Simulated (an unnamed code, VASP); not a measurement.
# CuRhO2: VASP beside the unnamed code

Wanted: the spread between two codes on one cell, functional and k mesh.

Calculated with the unnamed code; plane waves, with VASP 6.6.1 beside it; single point at LDA.

The database entry behind the starting cell differs from later determinations by our own check (c about 0.4 % long), so it need not match the best structure at ambient conditions.

## 1. Starting point

Symmetry: R-3m, No. 166, trigonal system. Conventional cell: a = 3.075 Å, b = 3.075 Å, c = 17.165 Å, α = 90.00°, β = 90.00°, γ = 120.00°. Nearest to Cu lie 2 O at 1.91 Å. Nearest to Rh lie 6 O at 2.02 Å. Nearest to O lie 1 Cu at 1.91 Å and 3 Rh at 2.02 Å. Farther neighbours and most contacts between anions are not listed.

## 2. VASP: single point, LDA

A single point gives forces, pressure and levels at one fixed geometry, so differences don't come from the geometry; what else differs is listed under the comparison.

Lines of VASP's logs that name or quote its potential files are left out.

INCAR reads:

```
SYSTEM = CuRhO2
PREC = Accurate
ENCUT = 400
EDIFF = 1E-05
NELM = 100
ISMEAR = 0
SIGMA = 0.05
LREAL = .FALSE.
ALGO = Normal
GGA = CA
NBANDS = 105
ISPIN = 2
MAGMOM = 1 0 0 0 0 1 1 1 0 0 0 0 0 0 0 0
LASPH = .TRUE.
LMAXMIX = 4
LWAVE = .FALSE.
LCHARG = .FALSE.
KPAR = 4
NCORE = 2
ICORELEVEL = 1
```

POSCAR reads:

```
CuRhO2
1.0
   -6.1500000000      0.0000000000      0.0000000000
    3.0750000000     -5.3260562334      0.0000000000
   -3.0750000000     -1.7753520778      5.7216666667
Cu Rh Cu O
1 4 3 8
Direct
    0.5000000000      0.5000000000      0.0000000000
    0.5000000000      0.0000000000      0.5000000000
    0.5000000000      0.5000000000      0.5000000000
    0.0000000000      0.0000000000      0.5000000000
    0.0000000000      0.5000000000      0.5000000000
    0.5000000000      0.0000000000      0.0000000000
    0.0000000000      0.5000000000      0.0000000000
    0.0000000000      0.0000000000      0.0000000000
    0.7220000000      0.6110000000      0.6670000000
    0.7220000000      0.1110000000      0.6670000000
    0.2220000000      0.6110000000      0.6670000000
    0.2220000000      0.1110000000      0.6670000000
    0.2780000000      0.3890000000      0.3330000000
    0.2780000000      0.8890000000      0.3330000000
    0.7780000000      0.3890000000      0.3330000000
    0.7780000000      0.8890000000      0.3330000000
```

KPOINTS reads:

```
Automatic mesh
0
Gamma
4 3 3
0 0 0
```

Potentials, in the order of the species: Cu, Rh_pv, Cu and O (PBE family, release 64).

The run is started by

```sh
$ mpirun -np 8 vasp_std
```

Numbers of over 12 decimals in the logs are rounded to 6 here.

The program printed:

```text
[banner, memory and clock lines left out]
running    8 mpi-ranks, on    1 nodes
 distrk:  each k-point on    2 cores,    4 groups
 distr:  one band on    2 cores,    1 groups

 POSCAR found type information on POSCAR CuRhCuO
 POSCAR found :  4 types and      16 ions
|                                                                             |
|               ----> ADVICE to this user running VASP <----                  |
|                                                                             |
|     You enforced a specific xc type in the INCAR file but a different       |
|     [... a line on the potential file left out ...]
|     I HOPE YOU KNOW WHAT YOU ARE DOING!                                     |
|                                                                             |

 LDA part: xc-table for (Slater(with rela. corr.)+CA(PZ))
 , standard interpolation
|                                                                             |
|           W    W    AA    RRRRR   N    N  II  N    N   GGGG   !!!           |
|           W    W   A  A   R    R  NN   N  II  NN   N  G    G  !!!           |
|           W    W  A    A  R    R  N N  N  II  N N  N  G       !!!           |
|           W WW W  AAAAAA  RRRRR   N  N N  II  N  N N  G  GGG   !            |
|           WW  WW  A    A  R   R   N   NN  II  N   NN  G    G                |
|           W    W  A    A  R    R  N    N  II  N    N   GGGG   !!!           |
|                                                                             |
|     Your reciprocal lattice and k-lattice belong to different lattice       |
|     classes:                                                                |
|                                                                             |
|        The reciprocal lattice is rhombohedral (trigonal),                   |
|        whereas your k-lattice is triclinic.                                 |
|                                                                             |
|     Results are often still useful ...                                      |
|                                                                             |

 POSCAR, INCAR and KPOINTS ok, starting setup
 FFT: planning ... GRIDC
 FFT: planning ... GRID_SOFT
 FFT: planning ... GRID
 WAVECAR not read
 entering main loop
       N       E                     dE             d eps       ncg     rms          rms(c)
DAV:   1     0.201042616811E+04    0.20104E+04   -0.61924E+04  8500   0.161E+03
DAV:   2     0.207170124813E+03   -0.18033E+04   -0.16488E+04  8428   0.511E+02
DAV:   3    -0.981162829005E+02   -0.30529E+03   -0.27430E+03  8277   0.205E+02
DAV:   4    -0.125967962509E+03   -0.27852E+02   -0.26690E+02 11656   0.687E+01
DAV:   5    -0.126653503353E+03   -0.68554E+00   -0.68271E+00 12008   0.123E+01    0.605E+01
DAV:   6    -0.121421081614E+03    0.52324E+01   -0.11560E+02 11288   0.128E+02    0.277E+01
DAV:   7    -0.109743935611E+03    0.11677E+02   -0.48030E+01 10501   0.126E+02    0.198E+01
DAV:   8    -0.110323863626E+03   -0.57993E+00   -0.95834E+00 10760   0.144E+01    0.114E+01
DAV:   9    -0.110114659750E+03    0.20920E+00   -0.84634E-01 10599   0.809E+00    0.332E+00
DAV:  10    -0.110001833804E+03    0.11283E+00   -0.59960E-01 11198   0.117E+01    0.111E+00
DAV:  11    -0.109997868459E+03    0.39653E-02   -0.76876E-02 12166   0.298E+00    0.269E-01
DAV:  12    -0.109997943417E+03   -0.74958E-04   -0.38531E-03 11752   0.425E-01    0.138E-01
DAV:  13    -0.109997765739E+03    0.17768E-03   -0.26962E-04 11528   0.290E-01    0.915E-02
DAV:  14    -0.109997725763E+03    0.39976E-04   -0.10944E-04 10176   0.192E-01    0.389E-02
DAV:  15    -0.109997733720E+03   -0.79566E-05   -0.13041E-04  9360   0.158E-01    0.472E-02
DAV:  16    -0.109997717993E+03    0.15727E-04   -0.42155E-05  7120   0.102E-01    0.828E-03
DAV:  17    -0.109997717989E+03    0.37435E-08   -0.63951E-06  5272   0.258E-02
   1 F= -.10999772E+03 E0= -.10999772E+03  d E =-.158151E-19  mag=     0.0001
```

Parts of OUTCAR (step 2):

```text
ion  position               nearest neighbor table
   1  0.500  0.500  0.000-   9 1.91  13 1.91
   2  0.500  0.000  0.500-  12 2.02  16 2.02  14 2.02  10 2.02  15 2.02  11 2.02   4 3.08   4 3.08
                             5 3.08   3 3.08   3 3.08   5 3.08
   3  0.500  0.500  0.500-  11 2.02  15 2.02  13 2.02   9 2.02  12 2.02  16 2.02   5 3.08   5 3.08
                             2 3.08   2 3.08   4 3.08   4 3.08
   4  0.000  0.000  0.500-  10 2.02  14 2.02  12 2.02  16 2.02   9 2.02  13 2.02   2 3.08   2 3.08
                             5 3.08   5 3.08   3 3.08   3 3.08
   5  0.000  0.500  0.500-   9 2.02  13 2.02  11 2.02  15 2.02  14 2.02  10 2.02   3 3.08   3 3.08
                             4 3.08   4 3.08   2 3.08   2 3.08
   6  0.500  0.000  0.000-  10 1.91  14 1.91
   7  0.000  0.500  0.000-  11 1.91  15 1.91
   8  0.000  0.000  0.000-  12 1.91  16 1.91
   9  0.722  0.611  0.667-   1 1.91   5 2.02   3 2.02   4 2.02
  10  0.722  0.111  0.667-   6 1.91   4 2.02   2 2.02   5 2.02
  11  0.222  0.611  0.667-   7 1.91   3 2.02   5 2.02   2 2.02
  12  0.222  0.111  0.667-   8 1.91   2 2.02   4 2.02   3 2.02
  13  0.278  0.389  0.333-   1 1.91   5 2.02   3 2.02   4 2.02
  14  0.278  0.889  0.333-   6 1.91   4 2.02   2 2.02   5 2.02
  15  0.778  0.389  0.333-   7 1.91   3 2.02   5 2.02   2 2.02
  16  0.778  0.889  0.333-   8 1.91   2 2.02   4 2.02   3 2.02

  LATTYP: Found a trigonal (rhomboedric) cell.
 ALAT       =     6.7338673469
 COS(alpha) =     0.5829471222

 Subroutine GETGRP returns: Found 12 space group operations
 (whereof  4 operations were pure point group operations)

The static configuration has the point symmetry C_2h.
 The point group associated with its full space group is D_3d.

 Found     19 irreducible k-points:

   k-points           NKPTS =     19   k-points in BZ     NKDIM =     19   number of bands    NBANDS=    105

   dimension x,y,z NGX =    40 NGY =   40 NGZ =   48
   dimension x,y,z NGXF=    80 NGYF=   80 NGZF=   96

   ENCUT  =  400.0 eV  29.40 Ry    5.42 a.u.  10.03 10.03 10.98*2*pi/ulx,y,z

   NELECT =     152.0000    total number of electrons

 k-points in reciprocal lattice and weights: Automatic mesh
   0.00000000  0.00000000  0.00000000       0.028
   0.25000000  0.00000000 -0.00000000       0.056
   0.50000000  0.00000000 -0.00000000       0.028
   0.00000000  0.33333333  0.00000000       0.056
   0.25000000  0.33333333  0.00000000       0.056
   0.50000000  0.33333333  0.00000000       0.056
  -0.25000000  0.33333333  0.00000000       0.056
   0.00000000  0.00000000  0.33333333       0.056
   0.25000000  0.00000000  0.33333333       0.056
[...]
0.50000000 -0.33333333  0.33333333       0.056
  -0.25000000 -0.33333333  0.33333333       0.056

 the core state eigenenergies are
   1-  1s  -8842.3155  2s  -1054.5167  2p   -908.9892  3s   -106.0762  3p    -63.4459

   2-  1s -23025.1522  2s  -3330.3695  2p  -2983.4495  3s   -587.5971  3p   -473.5924
       3d   -291.4505  4s    -72.9310
   3-  1s -23025.1522  2s  -3330.3695  2p  -2983.4495  3s   -587.5971  3p   -473.5924
       3d   -291.4505  4s    -72.9310
   4-  1s -23025.1522  2s  -3330.3695  2p  -2983.4495  3s   -587.5971  3p   -473.5924
       3d   -291.4505  4s    -72.9310
   5-  1s -23025.1522  2s  -3330.3695  2p  -2983.4495  3s   -587.5971  3p   -473.5924
       3d   -291.4505  4s    -72.9310
   6-  1s  -8842.3156  2s  -1054.5168  2p   -908.9893  3s   -106.0763  3p    -63.4459

   7-  1s  -8842.3156  2s  -1054.5168  2p   -908.9893  3s   -106.0763  3p    -63.4459

   8-  1s  -8842.3156  2s  -1054.5168  2p   -908.9893  3s   -106.0763  3p    -63.4459

   9-  1s   -501.7332
  10-  1s   -501.7332
  11-  1s   -501.7332
  12-  1s   -501.7332
  13-  1s   -501.7332
  14-  1s   -501.7332
  15-  1s   -501.7332
  16-  1s   -501.7332

 E-fermi :   6.1098

 spin component 1
 k-point     1 :       0.0000    0.0000    0.0000
  band No.  band energies     occupation
    ...
     72       4.9254      1.00000
     73       5.1753      1.00000
     74       5.5174      1.00000
     75       5.5174      1.00000
     76       5.5174      1.00000
     77       7.5326      0.00000
     78       7.6311      0.00000
     79       7.6311      0.00000
     80       7.6311      0.00000
     81       8.3986      0.00000
    ...

 k-point     2 :       0.2500    0.0000   -0.0000
  band No.  band energies     occupation
    ...
     72       5.1344      1.00000
     73       5.2232      1.00000
     74       5.4053      1.00000
     75       5.5340      1.00000
     76       5.5340      1.00000
     77       6.8180      0.00000
     78       7.3301      0.00000
     79       7.3301      0.00000
     80       7.7989      0.00000
     81       8.3780      0.00000
    ...

 k-point     3 :       0.5000    0.0000   -0.0000
  band No.  band energies     occupation
    ...
     72       5.3468      1.00000
     73       5.4709      1.00000
     74       5.4709      1.00000
     75       5.5566      1.00000
     76       5.5566      1.00000
     77       7.3408      0.00000
     78       7.3408      0.00000
     79       7.4730      0.00000
     80       7.4730      0.00000
     81       7.8394      0.00000
    ...

 k-point     4 :       0.0000    0.3333    0.0000
  band No.  band energies     occupation
    ...
     72       5.0806      1.00000
     73       5.3253      1.00000
     74       5.4390      1.00000
     75       5.5397      1.00000
     76       5.5398      1.00000
     77       6.4972      0.00000
     78       7.4012      0.00000
     79       7.4012      0.00000
     80       7.5120      0.00000
     81       8.2514      0.00000
    ...

 k-point     5 :       0.2500    0.3333    0.0000
  band No.  band energies     occupation
    ...
     72       5.2846      1.00000
     73       5.3542      1.00000
     74       5.3830      1.00000
     75       5.5261      1.00000
     76       5.7488      1.00000
     77       7.0394      0.00000
     78       7.0693      0.00000
     79       7.2070      0.00000
     80       7.8480      0.00000
     81       7.9006      0.00000
    ...

 k-point     6 :       0.5000    0.3333    0.0000
  band No.  band energies     occupation
    ...
     72       5.1699      1.00000
     73       5.2322      1.00000
     74       5.4227      1.00000
     75       5.5043      1.00000
     76       5.7347      1.00000
     77       6.9023      0.00000
     78       7.1524      0.00000
     79       7.1645      0.00000
     80       7.8813      0.00000
     81       7.9602      0.00000
    ...

  Total       -9.8476631     -9.8476631    -22.9580898      0.0000000     -0.0000000      0.0000000
  in kB      -84.1860918    -84.1860918   -196.2650260      0.0000000     -0.0000000      0.0000000
  external PRESSURE =    -121.5457366 kB  Pullay stress =       0.0000000 kB

  energy-cutoff  :      400.00
  volume of cell :      187.41
      direct lattice vectors                 reciprocal lattice vectors
    -6.150000000  0.000000000  0.000000000    -0.162601626 -0.093878093 -0.116516167
     3.075000000 -5.326056233  0.000000000     0.000000000 -0.187756185 -0.058258083
    -3.075000000 -1.775352078  5.721666667     0.000000000  0.000000000  0.174774250

 POSITION                                       TOTAL-FORCE (eV/Angst)
 -----------------------------------------------------------------------------------
     -1.53750     -2.66303      0.00000         0.000000      0.000000      0.000000
     -4.61250     -0.88768      2.86083         0.000000     -0.000000      0.000000
     -3.07500     -3.55070      2.86083         0.000000      0.000000      0.000000
     -1.53750     -0.88768      2.86083         0.000000      0.000000      0.000000
      0.00000     -3.55070      2.86083         0.000000      0.000000      0.000000
     -3.07500      0.00000      0.00000         0.000000      0.000000      0.000000
      1.53750     -2.66303      0.00000         0.000000      0.000000      0.000000
      0.00000      0.00000      0.00000         0.000000      0.000000      0.000000
     -4.61250     -4.43838      3.81635         0.000000     -0.000000      1.199173
     -6.15000     -1.77535      3.81635         0.000004      0.000002      1.198862
     -1.53750     -4.43838      3.81635         0.000000     -0.000005      1.198862
     -3.07500     -1.77535      3.81635        -0.000004      0.000002      1.198862
     -1.53750     -2.66303      1.90532        -0.000000      0.000000     -1.199173
      0.00000     -5.32606      1.90532        -0.000004     -0.000002     -1.198862
     -4.61250     -2.66303      1.90532        -0.000000      0.000005     -1.198862
     -3.07500     -5.32606      1.90532         0.000004     -0.000002     -1.198862
 -----------------------------------------------------------------------------------
    total drift:                                0.000000     -0.000000      0.000000

  FREE ENERGIE OF THE ION-ELECTRON SYSTEM (eV)
  ---------------------------------------------------
  free  energy   TOTEN  =      -109.9977179892 eV

  energy  without entropy=     -109.9977179892  energy(sigma->0) =     -109.99771799

[... 6 further parts left out ...]
```

These are scalar-relativistic Kohn-Sham levels of the ground state, with no core hole, so they are not binding energies.

[end of part 1 of 2]

[Lines on the potential files, build, host, timing and source positions are cut from VASP's logs without a mark.]

[Logs are printed without paths, hosts, clocks, repeated set-up lines and the standing remarks that a program may print on its own settings, such as how far it seeks lower states.]

[Hosts, paths, dates, database ids (printed as entryN), source tags and the programs' standing remarks are cut or masked in the printed files.]
